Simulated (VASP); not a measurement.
# LuTl3 (Pm-3m) in VASP: electric field gradients with LDA

Aim: the electric field gradients of LuTl3 with LDA.

All numbers are computed with VASP 6.6.1; they aren't measurements. Logs are shortened: lines on timing, memory, paths and dates and some standing lists are left out, and cuts for length are marked.

**1. The cell of the first run**

Symmetry: Pm-3m, No. 221, cubic system. Conventional cell: a = 4.688 Å, b = 4.688 Å, c = 4.688 Å, α = 90.00°, β = 90.00°, γ = 90.00°. Lu (site symmetry m-3m) has 12 Tl at 3.31 Å within 4.4 Å. Tl (site symmetry 4/mmm) has 4 Lu at 3.31 Å and 8 Tl at 3.31 Å within 4.4 Å.

**2. Electric field gradients, LDA**

The input, INCAR:

```
SYSTEM = LuTl3
ALGO = Normal
EDIFF = 1E-8
ENCUT = 520
GGA = CA
ISIF = 2
ISMEAR = -1
LASPH = .TRUE.
LCHARG = .FALSE.
LEFG = .TRUE.
LREAL = .FALSE.
LWAVE = .FALSE.
NBANDS = 40
NELM = 100
PREC = Accurate
SIGMA = 0.08
```

The input, KPOINTS:

```
k-points
0
G
  7 7 7
  0 0 0
```

The input, POSCAR:

```
LuTl3
1.0
    4.6879848200      0.0000000000      0.0000000000
    0.0000000000      4.6879848200      0.0000000000
    0.0000000000      0.0000000000      4.6879848200
Lu Tl
1 3
Direct
    0.0000000000      0.0000000000      0.0000000000
    0.0000000000      0.5000000000      0.5000000000
    0.5000000000      0.5000000000      0.0000000000
    0.5000000000      0.0000000000      0.5000000000
```

Potentials or basis: VASP PAW PBE potentials, release 64 (Lu, Tl_d).

Launch:

```bash
$ cat potpaw_PBE.64/Lu/POTCAR potpaw_PBE.64/Tl_d/POTCAR > POTCAR
$ mpirun -np 1 vasp_std > vasp.out
```

OUTCAR:

```text
SYSTEM = LuTl3
   EDIFF = 1E-8
   ENCUT = 520
   GGA = CA
   ISIF = 2
   ISMEAR = -1
   LASPH = .TRUE.
   LREAL = .FALSE.
   NELM = 100
   PREC = Accurate

 ion  position               nearest neighbor table
   1  0.000  0.000  0.000-   2 3.31   3 3.31   4 3.31   2 3.31   4 3.31   2 3.31   3 3.31   2 3.31
                             3 3.31   4 3.31   4 3.31   3 3.31
   2  0.000  0.500  0.500-   1 3.31   3 3.31   4 3.31   1 3.31   3 3.31   1 3.31   4 3.31   1 3.31
                             3 3.31   4 3.31   3 3.31   4 3.31
   3  0.500  0.500  0.000-   1 3.31   2 3.31   4 3.31   2 3.31   4 3.31   1 3.31   4 3.31   4 3.31
                             1 3.31   2 3.31   2 3.31   1 3.31
   4  0.500  0.000  0.500-   1 3.31   2 3.31   3 3.31   1 3.31   3 3.31   2 3.31   3 3.31   3 3.31
                             1 3.31   2 3.31   1 3.31   2 3.31

  LATTYP: Found a simple cubic cell.
 ALAT       =     4.6879848200

  Lattice vectors:

 A1 = (   4.6879848200,   0.0000000000,   0.0000000000)
 A2 = (   0.0000000000,   4.6879848200,   0.0000000000)
 A3 = (   0.0000000000,   0.0000000000,   4.6879848200)

Analysis of symmetry for initial positions (statically):
=====================================================================
 Subroutine PRICEL returns:
 Original cell was already a primitive cell.

 Routine SETGRP: Setting up the symmetry group for a
 simple cubic supercell.

 Subroutine GETGRP returns: Found 48 space group operations
 (whereof 48 operations were pure point group operations)
 out of a pool of 48 trial point group operations.

The static configuration has the point symmetry O_h .

Analysis of symmetry for dynamics (positions and initial velocities):
=====================================================================
 Subroutine PRICEL returns:
 Original cell was already a primitive cell.

 Routine SETGRP: Setting up the symmetry group for a
 simple cubic supercell.

 Subroutine GETGRP returns: Found 48 space group operations
 (whereof 48 operations were pure point group operations)
 out of a pool of 48 trial point group operations.

The dynamic configuration has the point symmetry O_h .

 Subroutine INISYM returns: Found 48 space group operations
 (whereof 48 operations are pure point group operations),
 and found     1 'primitive' translations

----------------------------------------------------------------------------------------

                                     Primitive cell

  volume of cell :     103.0288

  direct lattice vectors                    reciprocal lattice vectors
     4.687984820  0.000000000  0.000000000     0.213311271  0.000000000  0.000000000
     0.000000000  4.687984820  0.000000000     0.000000000  0.213311271  0.000000000
     0.000000000  0.000000000  4.687984820     0.000000000  0.000000000  0.213311271

  length of vectors
     4.687984820  4.687984820  4.687984820     0.213311271  0.213311271  0.213311271

  position of ions in fractional coordinates (direct lattice)
     0.000000000  0.000000000  0.000000000
     0.000000000  0.500000000  0.500000000
     0.500000000  0.500000000  0.000000000
     0.500000000  0.000000000  0.500000000

  ion indices of the primitive-cell ions
   primitive index   ion index
                 1           1
                 2           2
                 3           3
                 4           4

----------------------------------------------------------------------------------------

 KPOINTS: k-points

Automatic generation of k-mesh.
 Grid dimensions read from file:
 generate k-points for:    7    7    7

 Generating k-lattice:

  Cartesian coordinates                     Fractional coordinates (reciprocal lattice)
[... 39 lines left out ...]
   total plane-waves  NPLWV =  46656
   dimension x,y,z NGX =    36 NGY =   36 NGZ =   36
   dimension x,y,z NGXF=    72 NGYF=   72 NGZF=   72
   ions per type =               1   3
   NGX,Y,Z   is equivalent  to a cutoff of  12.77, 12.77, 12.77 a.u.
   NGXF,Y,Z  is equivalent  to a cutoff of  25.53, 25.53, 25.53 a.u.
 SYSTEM =  LuTl3
   PREC   = accura    normal or accurate (medium, high low for compatibility)
   ISTART =      0    job   : 0-new  1-cont  2-samecut
   ICHARG =      2    charge: 1-file 2-atom 10-const
   ISPIN  =      1    spin polarized calculation?
   LNONCOLLINEAR =      F non collinear calculations
   LSORBIT =      F    spin-orbit coupling
   LASPH  =      T    aspherical Exc in radial PAW
   ENCUT  =  520.0 eV  38.22 Ry    6.18 a.u.   8.72  8.72  8.72*2*pi/ulx,y,z
   NELM   =    100;   NELMIN=  2; NELMDL= -5     # of ELM steps
   EDIFF  = 0.1E-07   stopping-criterion for ELM
   LREAL  =      F    real-space projection
   EDIFFG = 0.1E-06   stopping-criterion for IOM
   NSW    =      0    number of steps for IOM
   IBRION =     -1    ionic relax: 0-MD 1-quasi-New 2-CG
   NFREE  =      0    steps in history (QN), initial steepest desc. (CG)
   ISIF   =      2    stress and relaxation
   ISYM   =      2    0-nonsym 1-usesym 2-fastsym
   POTIM  = 0.5000    time-step for ionic-motion
   TEBEG  =    0.0;   TEEND  =   0.0 temperature during run
   PSTRESS=    0.0 pullay stress
   NELECT =      64.0000    total number of electrons
   NUPDOWN=      -1.0000    fix difference up-down
   EMIN   =  10.00;   EMAX   =-10.00  energy-range for DOS
   EFERMI =   0.00;   METHOD = LEGACY
   ISMEAR =    -1;   SIGMA  =   0.08  broadening in eV -4-tet -1-fermi 0-gaus
   EFERMI_NEDOS =   21; number of points for ismear=-14 and -15
   IALGO  =     38    algorithm
   IMIX   =      4    mixing-type and parameters
     AMIX     =   0.40;   BMIX     =  1.00
     AMIX_MAG =   1.60;   BMIX_MAG =  1.00
  volume/ion in A,a.u.               =      25.76       173.82
  Fermi-wavevector in a.u.,A,eV,Ry     =   1.396846  2.639657 26.547410  1.951180
  Thomas-Fermi vector in A             =   2.520161
   LORBIT       =      0    0 simple, 1 ext, 2 COOP (PROOUT), +10 PAW based schemes
   GGA     = CA    functional components
   LHFCALC =     F    Hartree Fock is set to
   AEXX    =    0.0000 exact exchange contribution
   IVDW    =     0    specifies the selected vdW correction
   LEPSILON=     F    determine dielectric tensor
   LRPA    =     F    only Hartree local field effects (RPA)
 non-spin polarized calculation
  energy-cutoff  :      520.00
  volume of cell :      103.03
 maximum number of plane-waves:      2790
 NGX is ok and might be reduce to    36
   NGX = 17   NGY = 17   NGZ = 17

 number of electron      63.9999971 magnetization

 Free energy of the ion-electron system (eV)
  ---------------------------------------------------
  ext. energy  EPLUGINS =         0.00000000
  ---------------------------------------------------
  free energy    TOTEN  =       -14.97116794 eV

  energy without entropy =      -14.92940963  energy(sigma->0) =      -14.95028878

 E-fermi :   6.2935     XC(G=0): -11.1888

 val. band max:        6.2677284520   @ k =   0.4286   0.4286   0.0000
 cond. band min:       6.3185881054   @ k =   0.1429   0.1429   0.1429
 fundamental gap:      0.0508596534
 Fermi energy:         6.2935171600

 k-point     1 :       0.0000    0.0000    0.0000
  band No.  band energies     occupation
      1     -50.3867      2.00000
      2     -21.2233      2.00000
      3     -21.2233      2.00000
      4     -21.2233      2.00000
      5      -5.7269      2.00000
      6      -5.6768      2.00000
[... 849 lines left out ...]
     39      10.2671      0.00000
     40      14.4722      0.00000

------------------------ aborting loop because EDIFF is reached ----------------------------------------

  FORCE on cell =-STRESS in cart. coord.  units (eV):
  Direction    XX          YY          ZZ          XY          YZ          ZX
  --------------------------------------------------------------------------------------
  -------------------------------------------------------------------------------------
  Total       -2.3303925     -2.3303925     -2.3303925      0.0000000     -0.0000000      0.0000000
  in kB      -36.2394061    -36.2394061    -36.2394061      0.0000000     -0.0000000      0.0000000
  external PRESSURE =     -36.2394061 kB  Pullay stress =       0.0000000 kB

 VOLUME and BASIS-vectors are now :
 -----------------------------------------------------------------------------
  energy-cutoff  :      520.00
  volume of cell :      103.03
      direct lattice vectors                 reciprocal lattice vectors
     4.687984820  0.000000000  0.000000000     0.213311271  0.000000000  0.000000000
     0.000000000  4.687984820  0.000000000     0.000000000  0.213311271  0.000000000
     0.000000000  0.000000000  4.687984820     0.000000000  0.000000000  0.213311271

 POSITION                                       TOTAL-FORCE (eV/Angst)
 -----------------------------------------------------------------------------------
      0.00000      0.00000      0.00000         0.000000      0.000000      0.000000
      0.00000      2.34399      2.34399         0.000000      0.000000      0.000000
      2.34399      2.34399      0.00000         0.000000      0.000000      0.000000
      2.34399      0.00000      2.34399         0.000000      0.000000      0.000000
 -----------------------------------------------------------------------------------
    total drift:                                0.000000      0.000000      0.000000

  FREE ENERGIE OF THE ION-ELECTRON SYSTEM (eV)
  ---------------------------------------------------
  free  energy   TOTEN  =       -14.9711679368 eV

  energy  without entropy=      -14.9294096308  energy(sigma->0) =      -14.95028878

 Electric field gradients (V/A^2)
---------------------------------------------------------------------
 ion       V_xx      V_yy      V_zz      V_xy      V_xz      V_yz
---------------------------------------------------------------------
   1       0.000     0.000     0.000     0.000    -0.000     0.000
   2     252.115  -126.058  -126.058     0.000    -0.000    -0.000
   3    -126.058  -126.058   252.115    -0.000    -0.000     0.000
   4    -126.058   252.115  -126.058    -0.000     0.000     0.000
---------------------------------------------------------------------

 Electric field gradients after diagonalization (V/A^2)
 (convention: |V_zz| > |V_xx| > |V_yy|)
----------------------------------------------------------------------
 ion       V_xx      V_yy      V_zz     asymmetry (V_yy - V_xx)/ V_zz
----------------------------------------------------------------------
   1       0.000     0.000     0.000      -0.118
   2    -126.058  -126.058   252.115       0.000
   3    -126.058  -126.058   252.115       0.000
   4    -126.058  -126.058   252.115       0.000
----------------------------------------------------------------------

           NMR quadrupolar parameters

 Cq : quadrupolar parameter    Cq=e*Q*V_zz/h
 eta: asymmetry parameters     (V_yy - V_xx)/ V_zz
 Q  : nuclear electric quadrupole moment in mb (millibarn)
----------------------------------------------------------------------
 ion       Cq(MHz)       eta       Q (mb)
----------------------------------------------------------------------
   1       0.000      -0.118       1.000
   2       0.610       0.000       1.000
   3       0.610       0.000       1.000
   4       0.610       0.000       1.000
----------------------------------------------------------------------
```

Run time: 2.3 min. Hardware: 1 thread of Oxide Virtual Turin-like, shared host; peak memory 0.18 GiB.

What came out:

| Item | Value |
| --- | --- |
| Free energy | -14.9712 eV |
| Pressure | -3.6 GPa |
| Band gap on the k mesh | zero (bands 32 and 33 overlap by 2.43 eV) |
| Largest electric field gradient by atom | Lu +0.0; Tl +252.1 V/Å² |

Levels at points of the mesh, in eV from the Fermi level:
```
           k point  band 28  band 29  band 30  band 31  band 32  band 33  band 34  band 35  band 36  band 37
(0.00, 0.00, 0.00)    -3.91    -3.91    -1.51    -1.51    -1.51     2.31     2.39     2.39     2.39     2.86
```

Electric field gradients, principal values (V/Å²):
```tsv
atom	least	middle	greatest (by size)
1 Lu	0.000	0.000	0.000
2 Tl	-126.058	-126.058	252.115
3 Tl	-126.058	-126.058	252.115
4 Tl	-126.058	-126.058	252.115
```

Caveat: the cell stands under tension; without QUAD_EFG the Cq values of the log hold for a quadrupole moment of 1 mb, not for the nuclei; the PAW data sets were made with another functional, which shifts forces and pressure a little; spin-orbit coupling is left out, which moves the levels of the heavy elements.

The gap in the log of VASP goes by the Fermi energy; the results here count the filled bands.